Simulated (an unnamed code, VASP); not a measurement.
## TaSbO4 (Pnna): VASP beside the unnamed code

Aim: how closely do two programs agree when they are given the same cell, functional and k mesh? The cell is taken from a series of runs on this material, whose earlier steps may have relaxed, scaled, displaced or heated it; both programs get it as it stands.

Calculated with the unnamed code; plane waves, with VASP 6.6.1 beside it; PBEsol.

## (1) The starting structure

It takes space group Pnna (No. 52, orthorhombic). Conventional cell: a = 5.553 Å, b = 11.866 Å, c = 4.970 Å, α = 90.00°, β = 90.00°, γ = 90.00°. Nearest to Ta lie 6 O at 1.90 to 2.04 Å. Nearest to Sb lie 4 O at 2.02 to 2.22 Å. Nearest to O lie 2 Sb at 2.02 to 2.22 Å and 1 Ta at 2.04 Å. Nearest to O lie 2 Ta at 1.90 to 2.03 Å. Farther neighbours and most contacts between anions are not listed.

## (2) VASP: relaxation of cell and atoms, PBEsol

The relaxed volume is the usual yardstick between codes: in a stiff, nearly cubic crystal its relative difference is about their pressure difference at one cell divided by the bulk modulus.

Lines of VASP's logs that name or quote its potential files are left out.

Input file INCAR:

```
SYSTEM = TaSbO4
PREC = Accurate
ENCUT = 600
EDIFF = 1E-07
NELM = 120
ISMEAR = -1
SIGMA = 0.01
LREAL = .FALSE.
ALGO = Normal
GGA = PS
NBANDS = 104
LASPH = .TRUE.
LORBIT = 11
LWAVE = .FALSE.
LCHARG = .FALSE.
ISIF = 3
IBRION = 2
NSW = 80
EDIFFG = -0.005
GGA_COMPAT = .FALSE.
NELMIN = 4
EFERMI = MIDGAP
KPAR = 4
```

Input file POSCAR:

```
TaSbO4
1.0
    5.5531240000      0.0000000000      0.0000000000
    0.0000000000     11.8657080000      0.0000000000
    0.0000000000      0.0000000000      4.9703430000
Ta Sb O
4 4 16
Direct
    0.6232367583      0.2500000000      0.2500000503
    0.8767632417      0.7500000000      0.2500000503
    0.3767632417      0.7500000000      0.7500000503
    0.1232367583      0.2500000000      0.7500000503
    0.2500000000      0.0000000000      0.1974152991
    0.2500000000      0.5000000000      0.3025848015
    0.7500000000      0.5000000000      0.6974152991
    0.7500000000      0.0000000000      0.8025848015
    0.5793124735      0.0947508779      0.0822097690
    0.9206875265      0.5947508779      0.4177903316
    0.4206875265      0.5947508779      0.5822097690
    0.0793124735      0.0947508779      0.9177903316
    0.3493673111      0.1982147631      0.4922736218
    0.1506326889      0.6982147630      0.0077264788
    0.6506326889      0.6982147630      0.9922736218
    0.8493673111      0.1982147631      0.5077264788
    0.3493673111      0.3017852370      0.0077264788
    0.1506326889      0.8017852370      0.4922736218
    0.6506326889      0.8017852370      0.5077264788
    0.8493673111      0.3017852370      0.9922736218
    0.5793124735      0.4052491221      0.4177903316
    0.9206875265      0.9052491221      0.0822097690
    0.4206875265      0.9052491221      0.9177903316
    0.0793124735      0.4052491221      0.5822097690
```

Input file KPOINTS:

```
Automatic mesh
0
Gamma
5 3 6
0 0 0
```

The projector-augmented-wave data sets are Ta_pv, Sb and O (PBE family, release 64).

Run with:

```bash
$ mpirun -np 4 vasp_std
```

Numbers of over 12 decimals in the logs are rounded to 6 here.

What it wrote:

```text
[banner, memory and clock lines left out]
running    4 mpi-ranks, on    1 nodes
 distrk:  each k-point on    1 cores,    4 groups
 distr:  one band on    1 cores,    1 groups

 POSCAR found type information on POSCAR TaSbO
 POSCAR found :  3 types and      24 ions
|                                                                             |
|               ----> ADVICE to this user running VASP <----                  |
|                                                                             |
|     You have a (more or less) 'large supercell' and for larger cells it     |
|     might be more efficient to use real-space projection operators.         |
|     Therefore, try LREAL= Auto in the INCAR file.                           |
|     Mind: For very accurate calculation, you might also keep the            |
|     reciprocal projection scheme (i.e. LREAL=.FALSE.).                      |
|                                                                             |

|                                                                             |
|               ----> ADVICE to this user running VASP <----                  |
|                                                                             |
|     You enforced a specific xc type in the INCAR file but a different       |
|     [... a line on the potential file left out ...]
|     I HOPE YOU KNOW WHAT YOU ARE DOING!                                     |
|                                                                             |

 LDA part: xc-table for (Slater+PW92), standard interpolation
 POSCAR, INCAR and KPOINTS ok, starting setup
 FFT: planning ... GRIDC
 FFT: planning ... GRID_SOFT
 FFT: planning ... GRID
 WAVECAR not read
 entering main loop
       N       E                     dE             d eps       ncg     rms          rms(c)
DAV:   1     0.153503819714E+04    0.15350E+04   -0.88671E+04  5008   0.165E+03
DAV:   2    -0.944079712679E+02   -0.16294E+04   -0.15581E+04  6016   0.413E+02
DAV:   3    -0.239200467292E+03   -0.14479E+03   -0.14278E+03  5608   0.128E+02
DAV:   4    -0.242748482637E+03   -0.35480E+01   -0.35170E+01  5840   0.207E+01
DAV:   5    -0.242847386239E+03   -0.98904E-01   -0.98757E-01  5776   0.340E+00    0.709E+01
DAV:   6    -0.207943963545E+03    0.34903E+02   -0.16890E+02  5352   0.459E+01    0.282E+01
DAV:   7    -0.206946193093E+03    0.99777E+00   -0.12017E+01  5552   0.122E+01    0.170E+01
DAV:   8    -0.206592245377E+03    0.35395E+00   -0.11339E+00  6176   0.506E+00    0.144E+00
DAV:   9    -0.206576155698E+03    0.16090E-01   -0.13801E-01  5640   0.155E+00    0.101E+00
DAV:  10    -0.206578690727E+03   -0.25350E-02   -0.33910E-02  5632   0.634E-01    0.548E-01
DAV:  11    -0.206577140320E+03    0.15504E-02   -0.11560E-02  5680   0.532E-01    0.275E-01
DAV:  12    -0.206577300055E+03   -0.15974E-03   -0.25934E-03  5256   0.192E-01    0.794E-02
DAV:  13    -0.206577217037E+03    0.83019E-04   -0.51534E-04  5512   0.929E-02    0.520E-02
DAV:  14    -0.206577235485E+03   -0.18448E-04   -0.10590E-04  5440   0.346E-02    0.164E-02
DAV:  15    -0.206577233542E+03    0.19427E-05   -0.58849E-06  5648   0.949E-03    0.933E-03
DAV:  16    -0.206577233233E+03    0.30908E-06   -0.66581E-06  5536   0.102E-02    0.340E-03
DAV:  17    -0.206577233320E+03   -0.86404E-07   -0.56347E-07  5104   0.330E-03
   1 F= -.20657723E+03 E0= -.20657723E+03  d E =-.206577E+03
[... from here on, the cycles between the ionic steps are left out ...]
   2 F= -.20659329E+03 E0= -.20659329E+03  d E =-.160606E-01
  25 F= -.20661358E+03 E0= -.20661358E+03  d E =-.102007E-03
  26 F= -.20661370E+03 E0= -.20661370E+03  d E =-.228151E-03
  27 F= -.20661358E+03 E0= -.20661358E+03  d E =-.108751E-03
  28 F= -.20661372E+03 E0= -.20661372E+03  d E =-.242748E-03
  29 F= -.20661379E+03 E0= -.20661379E+03  d E =-.719864E-04
  30 F= -.20661381E+03 E0= -.20661381E+03  d E =-.908511E-04
  31 F= -.20661389E+03 E0= -.20661389E+03  d E =-.781364E-04
  32 F= -.20661398E+03 E0= -.20661398E+03  d E =-.168225E-03
  33 F= -.20661401E+03 E0= -.20661401E+03  d E =-.317825E-04
  34 F= -.20661401E+03 E0= -.20661401E+03  d E =-.381358E-04
 curvature:  -1.16 expect dE=-0.475E-04 dE for cont linesearch -0.470E-07
 trial: gam= 0.63453 g(F)=  0.319E-04 g(S)=  0.892E-05 ort = 0.232E-05 (trialstep = 0.770E+00)
 search vector abs. value=  0.976E-04
 bond charge predicted
       N       E                     dE             d eps       ncg     rms          rms(c)
DAV:   1    -0.206614037859E+03   -0.22828E-04   -0.14626E-02  4992   0.418E-01    0.472E-02
DAV:   2    -0.206614044789E+03   -0.69303E-05   -0.31901E-04  5736   0.598E-02    0.207E-02
DAV:   3    -0.206614040396E+03    0.43928E-05   -0.10321E-05  5656   0.128E-02    0.650E-03
DAV:   4    -0.206614039354E+03    0.10420E-05   -0.23991E-06  5920   0.609E-03    0.222E-03
DAV:   5    -0.206614039072E+03    0.28266E-06   -0.21974E-07  3288   0.217E-03    0.102E-03
DAV:   6    -0.206614038874E+03    0.19791E-06   -0.77664E-08  2512   0.105E-03    0.535E-04
DAV:   7    -0.206614038815E+03    0.58881E-07   -0.16899E-08  2496   0.640E-04
  35 F= -.20661404E+03 E0= -.20661404E+03  d E =-.238671E-04
 trial-energy change:   -0.000024  1 .order   -0.000023   -0.000033   -0.000013
 step:   1.1427(harm=  1.3049)  dis= 0.00069  next Energy=  -206.614042 (dE=-0.272E-04)
 reached required accuracy - stopping structural energy minimisation
```

Parts of OUTCAR (step 2):

```text
ion  position               nearest neighbor table
   1  0.623  0.250  0.250-  16 1.90  20 1.90  13 2.03  17 2.03   9 2.04  21 2.04   6 3.63   5 3.63

  LATTYP: Found a simple orthorhombic cell.
 ALAT       =     4.9703430000
 B/A-ratio  =     1.1172516665
 C/A-ratio  =     2.3873016410

 Subroutine GETGRP returns: Found  8 space group operations
 (whereof  2 operations were pure point group operations)

The static configuration has the point symmetry S_2 .
 The point group associated with its full space group is D_2h.

 Found     24 irreducible k-points:

   k-points           NKPTS =     24   k-points in BZ     NKDIM =     24   number of bands    NBANDS=    104

   dimension x,y,z NGX =    48 NGY =   96 NGZ =   40
   dimension x,y,z NGXF=    96 NGYF=  192 NGZF=   80

   ENCUT  =  600.0 eV  44.10 Ry    6.64 a.u.  11.09 23.70  9.93*2*pi/ulx,y,z

   NELECT =     160.0000    total number of electrons

 k-points in reciprocal lattice and weights: Automatic mesh
   0.00000000  0.00000000  0.00000000       0.011
   0.20000000  0.00000000  0.00000000       0.022
   0.40000000  0.00000000  0.00000000       0.022
   0.00000000  0.33333333  0.00000000       0.022
   0.20000000  0.33333333  0.00000000       0.044
   0.40000000  0.33333333  0.00000000       0.044
   0.00000000  0.00000000  0.16666667       0.022
   0.20000000  0.00000000  0.16666667       0.044
   0.40000000  0.00000000  0.16666667       0.044
[...]
0.20000000  0.33333333  0.50000000       0.044
   0.40000000  0.33333333  0.50000000       0.044

 average (electrostatic) potential at core
       1 -38.6000       2 -38.6000       3 -38.6000       4 -38.6000       5 -88.3953
       6 -88.3953       7 -88.3953       8 -88.3953       9 -70.8217      10 -70.8217
      11 -70.8217      12 -70.8217      13 -70.1358      14 -70.1358      15 -70.1358
      16 -70.1358      17 -70.1358      18 -70.1358      19 -70.1358      20 -70.1358
      21 -70.8217      22 -70.8217      23 -70.8217      24 -70.8217

 E-fermi :   5.1145

 k-point     1 :       0.0000    0.0000    0.0000
  band No.  band energies     occupation
    ...
     76       3.1131      2.00000
     77       3.3536      2.00000
     78       3.4395      2.00000
     79       3.4624      2.00000
     80       3.5882      2.00000
     81       6.5771      0.00000
     82       6.6216      0.00000
     83       6.6987      0.00000
     84       7.1450      0.00000
     85       7.3478      0.00000
    ...

 k-point     2 :       0.2000    0.0000    0.0000
  band No.  band energies     occupation
    ...
     76       2.9071      2.00000
     77       3.2106      2.00000
     78       3.2844      2.00000
     79       3.3953      2.00000
     80       3.5564      2.00000
     81       6.6516      0.00000
     82       6.8487      0.00000
     83       7.0232      0.00000
     84       7.2291      0.00000
     85       7.3024      0.00000
    ...

 k-point     3 :       0.4000    0.0000    0.0000
  band No.  band energies     occupation
    ...
     76       2.8593      2.00000
     77       2.8673      2.00000
     78       3.0817      2.00000
     79       3.1860      2.00000
     80       3.2290      2.00000
     81       6.9430      0.00000
     82       7.3031      0.00000
     83       7.3080      0.00000
     84       7.4539      0.00000
     85       7.5783      0.00000
    ...

  Total       -0.0202105     -0.0436474     -0.0282972      0.0000000      0.0000000     -0.0000000
  in kB       -0.0998637     -0.2156693     -0.1398214      0.0000000      0.0000000     -0.0000000
  external PRESSURE =      -0.1517848 kB  Pullay stress =       0.0000000 kB

  energy-cutoff  :      600.00
  volume of cell :      324.25
      direct lattice vectors                 reciprocal lattice vectors
     5.553334464  0.000000000  0.000000000     0.180071992  0.000000000 -0.000000000
     0.000000000 11.815359992  0.000000000     0.000000000  0.084635593  0.000000000
     0.000000000  0.000000000  4.941741296    -0.000000000  0.000000000  0.202357821

 POSITION                                       TOTAL-FORCE (eV/Angst)
 -----------------------------------------------------------------------------------
      3.43304      2.95384      1.23544         0.000417     -0.000000      0.000000
      4.89697      8.86152      1.23544        -0.000417     -0.000000      0.000000
      2.12030      8.86152      3.70631        -0.000417     -0.000000      0.000000
      0.65637      2.95384      3.70631         0.000417     -0.000000      0.000000
      1.38833      0.00000      1.00146         0.000000     -0.000000      0.000395
      1.38833      5.90768      1.46941        -0.000000     -0.000000     -0.000395
      4.16500      5.90768      3.47233         0.000000     -0.000000      0.000395
      4.16500      0.00000      3.94028        -0.000000     -0.000000     -0.000395
      3.20715      1.12521      0.40309        -0.002060      0.002695      0.002892
      5.12286      7.03289      2.06778         0.002060      0.002695     -0.002892
      2.34619      7.03289      2.87396         0.002060      0.002695      0.002892
      0.43048      1.12521      4.53865        -0.002060      0.002695     -0.002892
      1.91441      2.32021      2.42304        -0.002027      0.000089     -0.003396
      0.86226      8.22789      0.04783         0.002027      0.000089      0.003396
      3.63893      8.22789      4.89391         0.002027      0.000089     -0.003396
      4.69107      2.32021      2.51870        -0.002027      0.000089      0.003396
      1.91441      3.58747      0.04783        -0.002027     -0.000089      0.003396
      0.86226      9.49515      2.42304         0.002027     -0.000089     -0.003396
      3.63893      9.49515      2.51870         0.002027     -0.000089      0.003396
      4.69107      3.58747      4.89391        -0.002027     -0.000089     -0.003396
      3.20715      4.78247      2.06778        -0.002060     -0.002695     -0.002892
      5.12286     10.69015      0.40309         0.002060     -0.002695      0.002892
      2.34619     10.69015      4.53865         0.002060     -0.002695     -0.002892
      0.43048      4.78247      2.87396        -0.002060     -0.002695      0.002892
 -----------------------------------------------------------------------------------
    total drift:                               -0.000000     -0.000003     -0.001309

  FREE ENERGIE OF THE ION-ELECTRON SYSTEM (eV)
  ---------------------------------------------------
  free  energy   TOTEN  =      -206.6140388147 eV

  energy  without entropy=     -206.6140388147  energy(sigma->0) =     -206.61403881

 reached required accuracy - stopping structural energy minimisation

 total charge
# of ion       s       p       d       tot
------------------------------------------
    1        0.357   6.365   2.107   8.830
    2        0.357   6.365   2.107   8.830
    3        0.357   6.365   2.107   8.830
    4        0.357   6.365   2.107   8.830
    5        1.280   0.826   0.112   2.218
    6        1.280   0.826   0.112   2.218
    7        1.280   0.826   0.112   2.218
    8        1.280   0.826   0.112   2.218
    9        1.560   3.489   0.000   5.050
   10        1.560   3.489   0.000   5.050
   11        1.560   3.489   0.000   5.050
   12        1.560   3.489   0.000   5.050
   13        1.564   3.495   0.000   5.058
   14        1.564   3.495   0.000   5.058
   15        1.564   3.495   0.000   5.058
   16        1.564   3.495   0.000   5.058
   17        1.564   3.495   0.000   5.058
   18        1.564   3.495   0.000   5.058
   19        1.564   3.495   0.000   5.058
   20        1.564   3.495   0.000   5.058
   21        1.560   3.489   0.000   5.050
   22        1.560   3.489   0.000   5.050
   23        1.560   3.489   0.000   5.050
   24        1.560   3.489   0.000   5.050
--------------------------------------------------
tot         31.541  84.635   8.877 125.053

[... 3 further parts left out ...]
```

The run keeps the 8 symmetry operations of its start, so it cannot find a distortion of lower symmetry.

[end of part 1 of 2]

[Lines on the potential files, build, host, timing and source positions are cut from VASP's logs without a mark.]

[Logs are printed without paths, hosts, clocks, repeated set-up lines and the standing remarks that a program may print on its own settings, such as how far it seeks lower states.]

[Hosts, paths, dates, database ids (printed as entryN), source tags and the programs' standing remarks are cut or masked in the printed files.]

[VASP runs that did not converge can be left out without a line of their own.]
